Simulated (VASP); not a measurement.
# KCrF3 (Pm-3m) in VASP: single point with PBEsol

Aim: the single point of KCrF3 with PBEsol.

Everything below comes from runs of VASP 6.6.1. Logs are shortened: lines on timing, memory, paths and dates and some standing lists are left out, and cuts for length are marked.

### Step 1. The cell of the first run

Symmetry: Pm-3m, No. 221, cubic system. The conventional cell has a = 4.220 Å, b = 4.220 Å, c = 4.220 Å, α = 90.00°, β = 90.00°, γ = 90.00°. K (site symmetry m-3m) has 12 F at 2.98 Å and 8 Cr at 3.65 Å within 3.9 Å. Cr (site symmetry m-3m) has 6 F at 2.11 Å within 2.8 Å. F (site symmetry 4/mmm) has 2 Cr at 2.11 Å within 2.8 Å.

### Step 2. Single point, PBEsol, collinear spin, ferromagnetic start

INCAR reads:

```
PREC = Accurate
ENCUT = 600
EDIFF = 1E-6
ISMEAR = 0
SIGMA = 0.1
LREAL = F
LASPH = T
NELM = 200
ALGO = Normal
ISIF = 2
LWAVE = F
LCHARG = T
ISPIN = 2
MAGMOM = 0 3 0 0 0
LORBIT = 11
LMAXMIX = 4
GGA = PS
LELF = T
LVHAR = T
NBANDS = 33
GGA_COMPAT = F
```

KPOINTS reads:

```
Automatic mesh
0
Gamma
  5 5 5
```

POSCAR reads:

```
KCrF3
1.0
    4.2196360000      0.0000000000      0.0000000000
    0.0000000000      4.2196360000      0.0000000000
    0.0000000000      0.0000000000      4.2196360000
K Cr F
1 1 3
Direct
    0.5000000000      0.5000000000      0.5000000000
    0.0000000000      0.0000000000      0.0000000000
    0.5000000000      0.0000000000      0.0000000000
    0.0000000000      0.0000000000      0.5000000000
    0.0000000000      0.5000000000      0.0000000000
```

Potentials or basis: VASP PAW PBE potentials, release 64 (K_sv, Cr_pv, F).

Started as:

```sh
> cat potpaw_PBE.64/K_sv/POTCAR potpaw_PBE.64/Cr_pv/POTCAR potpaw_PBE.64/F/POTCAR > POTCAR
> mpirun -np 1 vasp_std > vasp.out
```

OUTCAR:

```text
PREC = Accurate
   ENCUT = 600
   EDIFF = 1E-6
   ISMEAR = 0
   LREAL = F
   LASPH = T
   NELM = 200
   ISIF = 2
   ISPIN = 2
   LORBIT = 11
   GGA = PS

 ion  position               nearest neighbor table
   1  0.500  0.500  0.500-
   2  0.000  0.000  0.000-   3 2.11   4 2.11   5 2.11   4 2.11   5 2.11   3 2.11
   3  0.500  0.000  0.000-   2 2.11   2 2.11
   4  0.000  0.000  0.500-   2 2.11   2 2.11
   5  0.000  0.500  0.000-   2 2.11   2 2.11

  LATTYP: Found a simple cubic cell.
 ALAT       =     4.2196360000

  Lattice vectors:

 A1 = (   4.2196360000,   0.0000000000,   0.0000000000)
 A2 = (   0.0000000000,   4.2196360000,   0.0000000000)
 A3 = (   0.0000000000,   0.0000000000,   4.2196360000)

Analysis of symmetry for initial positions (statically):
=====================================================================
 Subroutine PRICEL returns:
 Original cell was already a primitive cell.

 Routine SETGRP: Setting up the symmetry group for a
 simple cubic supercell.

 Subroutine GETGRP returns: Found 48 space group operations
 (whereof 48 operations were pure point group operations)
 out of a pool of 48 trial point group operations.

The static configuration has the point symmetry O_h .

Analysis of symmetry for dynamics (positions and initial velocities):
=====================================================================
 Subroutine PRICEL returns:
 Original cell was already a primitive cell.

 Routine SETGRP: Setting up the symmetry group for a
 simple cubic supercell.

 Subroutine GETGRP returns: Found 48 space group operations
 (whereof 48 operations were pure point group operations)
 out of a pool of 48 trial point group operations.

The dynamic configuration has the point symmetry O_h .

Analysis of structural, dynamic, and magnetic symmetry:
=====================================================================
 Subroutine PRICEL returns:
 Original cell was already a primitive cell.

 Routine SETGRP: Setting up the symmetry group for a
 simple cubic supercell.

 Subroutine GETGRP returns: Found 48 space group operations
 (whereof 48 operations were pure point group operations)
 out of a pool of 48 trial point group operations.

The overall configuration has the point symmetry O_h .

 Subroutine INISYM returns: Found 48 space group operations
 (whereof 48 operations are pure point group operations),
 and found     1 'primitive' translations

----------------------------------------------------------------------------------------

                                     Primitive cell

  volume of cell :      75.1320

  direct lattice vectors                    reciprocal lattice vectors
     4.219636000  0.000000000  0.000000000     0.236987266  0.000000000  0.000000000
     0.000000000  4.219636000  0.000000000     0.000000000  0.236987266  0.000000000
     0.000000000  0.000000000  4.219636000     0.000000000  0.000000000  0.236987266

  length of vectors
     4.219636000  4.219636000  4.219636000     0.236987266  0.236987266  0.236987266

  position of ions in fractional coordinates (direct lattice)
     0.500000000  0.500000000  0.500000000
     0.000000000  0.000000000  0.000000000
     0.500000000  0.000000000  0.000000000
     0.000000000  0.000000000  0.500000000
     0.000000000  0.500000000  0.000000000

  ion indices of the primitive-cell ions
   primitive index   ion index
                 1           1
                 2           2
                 3           3
                 4           4
                 5           5

----------------------------------------------------------------------------------------

 KPOINTS: Automatic mesh

Automatic generation of k-mesh.
 Grid dimensions read from file:
 generate k-points for:    5    5    5

 Generating k-lattice:

  Cartesian coordinates                     Fractional coordinates (reciprocal lattice)
     0.047397453  0.000000000  0.000000000     0.200000000  0.000000000  0.000000000
     0.000000000  0.047397453  0.000000000     0.000000000  0.200000000  0.000000000
     0.000000000  0.000000000  0.047397453     0.000000000  0.000000000  0.200000000

  Length of vectors
     0.047397453  0.047397453  0.047397453

  Shift w.r.t. Gamma in fractional coordinates (k-lattice)
     0.000000000  0.000000000  0.000000000

 Subroutine IBZKPT returns following result:
 ===========================================

 Found     10 irreducible k-points:

 Following reciprocal coordinates:
            Coordinates               Weight
  0.000000  0.000000  0.000000      1.000000
  0.200000  0.000000  0.000000      6.000000
  0.400000  0.000000  0.000000      6.000000
  0.200000  0.200000  0.000000     12.000000
  0.400000  0.200000  0.000000     24.000000
  0.400000  0.400000  0.000000     12.000000
  0.200000  0.200000  0.200000      8.000000
  0.400000  0.200000  0.200000     24.000000
  0.400000  0.400000  0.200000     24.000000
  0.400000  0.400000  0.400000      8.000000
   k-points           NKPTS =     10   k-points in BZ     NKDIM =     10   number of bands    NBANDS=     33
   number of dos      NEDOS =    301   number of ions     NIONS =      5
   total plane-waves  NPLWV =  46656
   dimension x,y,z NGX =    36 NGY =   36 NGZ =   36
   dimension x,y,z NGXF=    72 NGYF=   72 NGZF=   72
   ions per type =               1   1   3
   NGX,Y,Z   is equivalent  to a cutoff of  14.18, 14.18, 14.18 a.u.
   NGXF,Y,Z  is equivalent  to a cutoff of  28.37, 28.37, 28.37 a.u.
 SYSTEM =  unknown system
   PREC   = accura    normal or accurate (medium, high low for compatibility)
   ISTART =      0    job   : 0-new  1-cont  2-samecut
   ICHARG =      2    charge: 1-file 2-atom 10-const
   ISPIN  =      2    spin polarized calculation?
   LNONCOLLINEAR =      F non collinear calculations
   LSORBIT =      F    spin-orbit coupling
   LASPH  =      T    aspherical Exc in radial PAW
   ENCUT  =  600.0 eV  44.10 Ry    6.64 a.u.   8.43  8.43  8.43*2*pi/ulx,y,z
   NELM   =    200;   NELMIN=  2; NELMDL= -5     # of ELM steps
   EDIFF  = 0.1E-05   stopping-criterion for ELM
   LREAL  =      F    real-space projection
   EDIFFG = 0.1E-04   stopping-criterion for IOM
   NSW    =      0    number of steps for IOM
   IBRION =     -1    ionic relax: 0-MD 1-quasi-New 2-CG
   NFREE  =      0    steps in history (QN), initial steepest desc. (CG)
   ISIF   =      2    stress and relaxation
   ISYM   =      2    0-nonsym 1-usesym 2-fastsym
   POTIM  = 0.5000    time-step for ionic-motion
   TEBEG  =    0.0;   TEEND  =   0.0 temperature during run
   PSTRESS=    0.0 pullay stress
   NELECT =      42.0000    total number of electrons
   NUPDOWN=      -1.0000    fix difference up-down
   EMIN   =  10.00;   EMAX   =-10.00  energy-range for DOS
   EFERMI =   0.00;   METHOD = LEGACY
   ISMEAR =     0;   SIGMA  =   0.10  broadening in eV -4-tet -1-fermi 0-gaus
   EFERMI_NEDOS =   21; number of points for ismear=-14 and -15
   IALGO  =     38    algorithm
   IMIX   =      4    mixing-type and parameters
     AMIX     =   0.40;   BMIX     =  1.00
     AMIX_MAG =   1.60;   BMIX_MAG =  1.00
  volume/ion in A,a.u.               =      15.03       101.40
  Fermi-wavevector in a.u.,A,eV,Ry     =   1.348599  2.548483 24.745190  1.818720
  Thomas-Fermi vector in A             =   2.476255
   LORBIT       =     11    0 simple, 1 ext, 2 COOP (PROOUT), +10 PAW based schemes
   GGA     = PS    functional components
   LHFCALC =     F    Hartree Fock is set to
   AEXX    =    0.0000 exact exchange contribution
   IVDW    =     0    specifies the selected vdW correction
   LEPSILON=     F    determine dielectric tensor
   LRPA    =     F    only Hartree local field effects (RPA)
 spin polarized calculation
 Gauss-broadening in eV      SIGMA  =   0.10
  energy-cutoff  :      600.00
  volume of cell :       75.13
 maximum number of plane-waves:      2517
 NGX is ok and might be reduce to    36
   NGX = 17   NGY = 17   NGZ = 17

 number of electron      42.0000055 magnetization       4.0000046

 Free energy of the ion-electron system (eV)
  ---------------------------------------------------
  ext. energy  EPLUGINS =         0.00000000
  ---------------------------------------------------
  free energy    TOTEN  =       -29.41934172 eV

  energy without entropy =      -29.41470015  energy(sigma->0) =      -29.41702093

 E-fermi :   3.5508     XC(G=0):  -9.5703

 val. band max:        3.5308386765   @ k =   0.4000   0.0000   0.0000
 cond. band min:       3.6458998371   @ k =   0.4000   0.4000   0.2000
 fundamental gap:      0.1150611606
 Fermi energy:         3.5507770975

 spin component 1

 k-point     1 :       0.0000    0.0000    0.0000
  band No.  band energies     occupation
      1     -40.9351      1.00000
      2     -40.9351      1.00000
      3     -40.9351      1.00000
      4     -27.5894      1.00000
      5     -21.5358      1.00000
      6     -21.1449      1.00000
[... 349 lines left out ...]
     32      11.6518      0.00000
     33      12.0691      0.00000
 Fermi energy:         3.5507770975

 spin component 2

 k-point     1 :       0.0000    0.0000    0.0000
  band No.  band energies     occupation
      1     -37.1645      1.00000
      2     -37.1645      1.00000
      3     -37.1645      1.00000
      4     -27.5877      1.00000
      5     -21.4688      1.00000
      6     -21.0939      1.00000
[... 349 lines left out ...]
     32      12.7505      0.00000
     33      12.7505      0.00000

------------------------ aborting loop because EDIFF is reached ----------------------------------------

  FORCE on cell =-STRESS in cart. coord.  units (eV):
  Direction    XX          YY          ZZ          XY          YZ          ZX
  --------------------------------------------------------------------------------------
  -------------------------------------------------------------------------------------
  Total       -2.1510939     -2.1510939     -2.1510939     -0.0000000     -0.0000000     -0.0000000
  in kB      -45.8717154    -45.8717154    -45.8717154     -0.0000000     -0.0000000     -0.0000000
  external PRESSURE =     -45.8717154 kB  Pullay stress =       0.0000000 kB

 VOLUME and BASIS-vectors are now :
 -----------------------------------------------------------------------------
  energy-cutoff  :      600.00
  volume of cell :       75.13
      direct lattice vectors                 reciprocal lattice vectors
     4.219636000  0.000000000  0.000000000     0.236987266  0.000000000  0.000000000
     0.000000000  4.219636000  0.000000000     0.000000000  0.236987266  0.000000000
     0.000000000  0.000000000  4.219636000     0.000000000  0.000000000  0.236987266

 POSITION                                       TOTAL-FORCE (eV/Angst)
 -----------------------------------------------------------------------------------
      2.10982      2.10982      2.10982         0.000000      0.000000      0.000000
      0.00000      0.00000      0.00000         0.000000      0.000000      0.000000
      2.10982      0.00000      0.00000         0.000000      0.000000      0.000000
      0.00000      0.00000      2.10982         0.000000      0.000000      0.000000
      0.00000      2.10982      0.00000         0.000000      0.000000      0.000000
 -----------------------------------------------------------------------------------
    total drift:                                0.000000      0.000000     -0.000000

  FREE ENERGIE OF THE ION-ELECTRON SYSTEM (eV)
  ---------------------------------------------------
  free  energy   TOTEN  =       -29.4193417225 eV

  energy  without entropy=      -29.4147001450  energy(sigma->0) =      -29.41702093

 total charge

# of ion       s       p       d       tot
------------------------------------------
    1        1.950   5.569   0.018   7.537
    2        0.160   6.156   4.128  10.444
    3        1.726   4.340   0.000   6.066
    4        1.726   4.340   0.000   6.066
    5        1.726   4.340   0.000   6.066
--------------------------------------------------
tot          7.290  24.743   4.146  36.178

 magnetization (x)

# of ion       s       p       d       tot
------------------------------------------
    1       -0.000   0.000   0.001   0.002
    2        0.021   0.021   3.664   3.706
    3        0.005   0.009   0.000   0.013
    4        0.005   0.009   0.000   0.013
    5        0.005   0.009   0.000   0.013
--------------------------------------------------
tot          0.035   0.047   3.665   3.747
```

Wall time 65 s (1 thread of Intel Xeon Platinum 8259CL at 2.50GHz (Skylake/Cascade Lake), shared host); peak memory 0.26 GiB.

What came out:

```
Free energy                                           : -29.4193 eV
Pressure                                              : -4.6 GPa
Band gap on the k mesh                                : zero (filled and empty bands overlap)
Net moment                                            : 4.00 μB per cell
Site moments                                          : K +0.00; Cr +3.71; F +0.01 μB
Valence electrons inside the program's atomic spheres : K 7.54; Cr 10.44; F 6.07
```

Caveat: the PAW data sets were made with another functional, which shifts forces and pressure a little; a cell with one magnetic atom can't hold antiferromagnetic order, which such compounds often take; semilocal functionals often make such compounds metallic where correlation or magnetic order opens a gap, which also shifts bond lengths.
